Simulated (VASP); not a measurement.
# RbCl (Fm-3m) in VASP: single point with LDA

Aim: the single point of RbCl with LDA.

Everything below comes from runs of VASP 6.6.1. Logs are shortened: lines on timing, memory, paths and dates and some standing lists are left out, and cuts for length are marked.

## 1. The cell of the first run

The structure is cubic, space group Fm-3m (No. 225). The conventional cell has a = 6.377 Å, b = 6.377 Å, c = 6.377 Å, α = 90.00°, β = 90.00°, γ = 90.00°. Rb (site symmetry m-3m) has 6 Cl at 3.19 Å within 4.2 Å. Cl (site symmetry m-3m) has 6 Rb at 3.19 Å within 4.2 Å.

## 2. Single point, LDA

INCAR

```
ALGO = Normal
EDIFF = 1E-7
ENCUT = 520
ISIF = 2
ISMEAR = 0
LASPH = T
LCHARG = F
LREAL = F
LWAVE = F
NBANDS = 15
NELM = 80
PREC = Accurate
SIGMA = 0.02
```

KPOINTS

```
k-points
0
Gamma
  6 6 6
```

POSCAR

```
RbCl
1.0
    0.0000000000      3.1885412276      3.1885412276
    3.1885412276      0.0000000000      3.1885412276
    3.1885412276      3.1885412276      0.0000000000
Rb Cl
1 1
Direct
    0.0000000000      0.0000000000      0.0000000000
    0.5000000000      0.5000000000      0.5000000000
```

Potentials or basis: VASP PAW LDA potentials, release 64 (Rb_sv, Cl).

On the command line:

```console
$ cat potpaw_LDA.64/Rb_sv/POTCAR potpaw_LDA.64/Cl/POTCAR > POTCAR
$ mpirun -np 1 vasp_std > vasp.out
```

OUTCAR:

```text
EDIFF = 1E-7
   ENCUT = 520
   ISIF = 2
   ISMEAR = 0
   LASPH = T
   LREAL = F
   NELM = 80
   PREC = Accurate

 ion  position               nearest neighbor table
   1  0.000  0.000  0.000-   2 3.19   2 3.19   2 3.19   2 3.19   2 3.19   2 3.19
   2  0.500  0.500  0.500-   1 3.19   1 3.19   1 3.19   1 3.19   1 3.19   1 3.19

  LATTYP: Found a face centered cubic cell.
 ALAT       =     6.3770824552

  Lattice vectors:

 A1 = (   0.0000000000,   3.1885412276,   3.1885412276)
 A2 = (   3.1885412276,   0.0000000000,   3.1885412276)
 A3 = (   3.1885412276,   3.1885412276,   0.0000000000)

Analysis of symmetry for initial positions (statically):
=====================================================================
 Subroutine PRICEL returns:
 Original cell was already a primitive cell.

 Routine SETGRP: Setting up the symmetry group for a
 face centered cubic supercell.

 Subroutine GETGRP returns: Found 48 space group operations
 (whereof 48 operations were pure point group operations)
 out of a pool of 48 trial point group operations.

The static configuration has the point symmetry O_h .

Analysis of symmetry for dynamics (positions and initial velocities):
=====================================================================
 Subroutine PRICEL returns:
 Original cell was already a primitive cell.

 Routine SETGRP: Setting up the symmetry group for a
 face centered cubic supercell.

 Subroutine GETGRP returns: Found 48 space group operations
 (whereof 48 operations were pure point group operations)
 out of a pool of 48 trial point group operations.

The dynamic configuration has the point symmetry O_h .

 Subroutine INISYM returns: Found 48 space group operations
 (whereof 48 operations are pure point group operations),
 and found     1 'primitive' translations

----------------------------------------------------------------------------------------

                                     Primitive cell

  volume of cell :      64.8345

  direct lattice vectors                    reciprocal lattice vectors
     0.000000000  3.188541228  3.188541228    -0.156811521  0.156811521  0.156811521
     3.188541228  0.000000000  3.188541228     0.156811521 -0.156811521  0.156811521
     3.188541228  3.188541228  0.000000000     0.156811521  0.156811521 -0.156811521

  length of vectors
     4.509278248  4.509278248  4.509278248     0.271605522  0.271605522  0.271605522

  position of ions in fractional coordinates (direct lattice)
     0.000000000  0.000000000  0.000000000
     0.500000000  0.500000000  0.500000000

  ion indices of the primitive-cell ions
   primitive index   ion index
                 1           1
                 2           2

----------------------------------------------------------------------------------------

 KPOINTS: k-points

Automatic generation of k-mesh.
 Grid dimensions read from file:
 generate k-points for:    6    6    6

 Generating k-lattice:

  Cartesian coordinates                     Fractional coordinates (reciprocal lattice)
    -0.026135254  0.026135254  0.026135254     0.166666667  0.000000000  0.000000000
     0.026135254 -0.026135254  0.026135254     0.000000000  0.166666667  0.000000000
     0.026135254  0.026135254 -0.026135254     0.000000000  0.000000000  0.166666667

  Length of vectors
     0.045267587  0.045267587  0.045267587

  Shift w.r.t. Gamma in fractional coordinates (k-lattice)
     0.000000000  0.000000000  0.000000000

 Subroutine IBZKPT returns following result:
 ===========================================

 Found     16 irreducible k-points:

 Following reciprocal coordinates:
            Coordinates               Weight
  0.000000  0.000000  0.000000      1.000000
  0.166667  0.000000  0.000000      8.000000
  0.333333  0.000000  0.000000      8.000000
  0.500000  0.000000  0.000000      4.000000
  0.166667  0.166667  0.000000      6.000000
  0.333333  0.166667  0.000000     24.000000
[... 8 lines left out ...]
 -0.333333  0.333333  0.166667     24.000000
 -0.333333  0.500000  0.166667     12.000000
   k-points           NKPTS =     16   k-points in BZ     NKDIM =     16   number of bands    NBANDS=     15
   number of dos      NEDOS =    301   number of ions     NIONS =      2
   total plane-waves  NPLWV =  46656
   dimension x,y,z NGX =    36 NGY =   36 NGZ =   36
   dimension x,y,z NGXF=    72 NGYF=   72 NGZF=   72
   ions per type =               1   1
   NGX,Y,Z   is equivalent  to a cutoff of  13.27, 13.27, 13.27 a.u.
   NGXF,Y,Z  is equivalent  to a cutoff of  26.54, 26.54, 26.54 a.u.
 SYSTEM =  unknown system
   PREC   = accura    normal or accurate (medium, high low for compatibility)
   ISTART =      0    job   : 0-new  1-cont  2-samecut
   ICHARG =      2    charge: 1-file 2-atom 10-const
   ISPIN  =      1    spin polarized calculation?
   LNONCOLLINEAR =      F non collinear calculations
   LSORBIT =      F    spin-orbit coupling
   LASPH  =      T    aspherical Exc in radial PAW
   ENCUT  =  520.0 eV  38.22 Ry    6.18 a.u.   8.38  8.38  8.38*2*pi/ulx,y,z
   NELM   =     80;   NELMIN=  2; NELMDL= -5     # of ELM steps
   EDIFF  = 0.1E-06   stopping-criterion for ELM
   LREAL  =      F    real-space projection
   EDIFFG = 0.1E-05   stopping-criterion for IOM
   NSW    =      0    number of steps for IOM
   IBRION =     -1    ionic relax: 0-MD 1-quasi-New 2-CG
   NFREE  =      0    steps in history (QN), initial steepest desc. (CG)
   ISIF   =      2    stress and relaxation
   ISYM   =      2    0-nonsym 1-usesym 2-fastsym
   POTIM  = 0.5000    time-step for ionic-motion
   TEBEG  =    0.0;   TEEND  =   0.0 temperature during run
   PSTRESS=    0.0 pullay stress
   NELECT =      16.0000    total number of electrons
   NUPDOWN=      -1.0000    fix difference up-down
   EMIN   =  10.00;   EMAX   =-10.00  energy-range for DOS
   EFERMI =   0.00;   METHOD = LEGACY
   ISMEAR =     0;   SIGMA  =   0.02  broadening in eV -4-tet -1-fermi 0-gaus
   EFERMI_NEDOS =   21; number of points for ismear=-14 and -15
   IALGO  =     38    algorithm
   IMIX   =      4    mixing-type and parameters
     AMIX     =   0.40;   BMIX     =  1.00
     AMIX_MAG =   1.60;   BMIX_MAG =  1.00
  volume/ion in A,a.u.               =      32.42       218.76
  Fermi-wavevector in a.u.,A,eV,Ry     =   1.026864  1.940491 14.346650  1.054449
  Thomas-Fermi vector in A             =   2.160779
   LORBIT       =      0    0 simple, 1 ext, 2 COOP (PROOUT), +10 PAW based schemes
   GGA     = CA    functional components
   LHFCALC =     F    Hartree Fock is set to
   AEXX    =    0.0000 exact exchange contribution
   IVDW    =     0    specifies the selected vdW correction
   LEPSILON=     F    determine dielectric tensor
   LRPA    =     F    only Hartree local field effects (RPA)
 non-spin polarized calculation
 Gauss-broadening in eV      SIGMA  =   0.02
  energy-cutoff  :      520.00
  volume of cell :       64.83
 maximum number of plane-waves:      1807
 NGX is ok and might be reduce to    36
   NGX = 17   NGY = 17   NGZ = 17

 number of electron      15.9999998 magnetization

 Free energy of the ion-electron system (eV)
  ---------------------------------------------------
  ext. energy  EPLUGINS =         0.00000000
  ---------------------------------------------------
  free energy    TOTEN  =        -7.26750439 eV

  energy without entropy =       -7.26750439  energy(sigma->0) =       -7.26750439

 E-fermi :  -1.5925     XC(G=0):  -8.2921

 val. band max:       -1.7584590839   @ k =   0.0000   0.0000   0.0000
 cond. band min:       3.0976919492   @ k =   0.0000   0.0000   0.0000
 fundamental gap:      4.8561510331
 Fermi energy:        -1.5925144885

 k-point     1 :       0.0000    0.0000    0.0000
  band No.  band energies     occupation
      1     -25.3393      2.00000
      2     -13.7552      2.00000
      3      -9.4529      2.00000
      4      -9.4529      2.00000
      5      -9.4529      2.00000
      6      -1.7585      2.00000
      7      -1.7585      2.00000
      8      -1.7585      2.00000
      9       3.0977      0.00000
     10       5.9885      0.00000
     11       5.9885      0.00000
     12       5.9885      0.00000
     13       7.1046      0.00000
     14       7.1046      0.00000
     15      10.0905      0.00000

 k-point     2 :       0.1667    0.0000    0.0000
  band No.  band energies     occupation
      1     -25.3324      2.00000
      2     -13.7824      2.00000
      3      -9.4568      2.00000
      4      -9.4568      2.00000
      5      -9.4385      2.00000
      6      -2.0916      2.00000
      7      -1.8809      2.00000
      8      -1.8809      2.00000
      9       3.8039      0.00000
     10       5.7989      0.00000
     11       6.3734      0.00000
     12       6.3734      0.00000
     13       7.5868      0.00000
     14       7.5868      0.00000
     15      11.2920      0.00000

 k-point     3 :       0.3333    0.0000    0.0000
  band No.  band energies     occupation
      1     -25.3185      2.00000
      2     -13.8361      2.00000
      3      -9.4644      2.00000
      4      -9.4644      2.00000
      5      -9.4105      2.00000
      6      -2.6251      2.00000
      7      -2.1085      2.00000
      8      -2.1085      2.00000
      9       5.2212      0.00000
     10       5.8690      0.00000
     11       7.4456      0.00000
     12       7.4456      0.00000
     13       8.7863      0.00000
     14       8.7863      0.00000
     15      11.4746      0.00000
[... 199 lines left out ...]
 k-point    15 :      -0.3333    0.3333    0.1667
  band No.  band energies     occupation
      1     -25.3055      2.00000
      2     -13.7767      2.00000
      3      -9.6676      2.00000
      4      -9.6542      2.00000
      5      -9.4295      2.00000
      6      -2.4395      2.00000
      7      -2.0795      2.00000
      8      -2.0552      2.00000
      9       5.7451      0.00000
     10       5.8303      0.00000
     11       7.9507      0.00000
     12       8.0125      0.00000
     13       9.4463      0.00000
     14      10.2197      0.00000
     15      10.5290      0.00000

 k-point    16 :      -0.3333    0.5000    0.1667
  band No.  band energies     occupation
      1     -25.3036      2.00000
      2     -13.7340      2.00000
      3      -9.7904      2.00000
      4      -9.6691      2.00000
      5      -9.4723      2.00000
      6      -2.2149      2.00000
      7      -2.0476      2.00000
      8      -1.9405      2.00000
      9       4.7972      0.00000
     10       6.7038      0.00000
     11       7.1914      0.00000
     12       8.2668      0.00000
     13       9.2957      0.00000
     14      10.3122      0.00000
     15      10.8224      0.00000

------------------------ aborting loop because EDIFF is reached ----------------------------------------

  FORCE on cell =-STRESS in cart. coord.  units (eV):
  Direction    XX          YY          ZZ          XY          YZ          ZX
  --------------------------------------------------------------------------------------
  -------------------------------------------------------------------------------------
  Total        0.0214367      0.0214367      0.0214367     -0.0000000      0.0000000     -0.0000000
  in kB        0.5297403      0.5297403      0.5297403     -0.0000000      0.0000000     -0.0000000
  external PRESSURE =       0.5297403 kB  Pullay stress =       0.0000000 kB

 VOLUME and BASIS-vectors are now :
 -----------------------------------------------------------------------------
  energy-cutoff  :      520.00
  volume of cell :       64.83
      direct lattice vectors                 reciprocal lattice vectors
     0.000000000  3.188541228  3.188541228    -0.156811521  0.156811521  0.156811521
     3.188541228  0.000000000  3.188541228     0.156811521 -0.156811521  0.156811521
     3.188541228  3.188541228  0.000000000     0.156811521  0.156811521 -0.156811521

 POSITION                                       TOTAL-FORCE (eV/Angst)
 -----------------------------------------------------------------------------------
      0.00000      0.00000      0.00000         0.000000     -0.000000     -0.000000
      3.18854      3.18854      3.18854         0.000000      0.000000      0.000000
 -----------------------------------------------------------------------------------
    total drift:                                0.000000      0.000000      0.000000

  FREE ENERGIE OF THE ION-ELECTRON SYSTEM (eV)
  ---------------------------------------------------
  free  energy   TOTEN  =        -7.2675043858 eV

  energy  without entropy=       -7.2675043858  energy(sigma->0) =       -7.26750439
```

Wall time 16 s (1 thread of Intel Xeon Platinum 8259CL at 2.50GHz (Skylake/Cascade Lake), shared host); peak memory 0.17 GiB.

Results:

* Free energy: -7.2675 eV
* Pressure: 0.1 GPa
* Band gap on the k mesh: 4.86 eV, direct
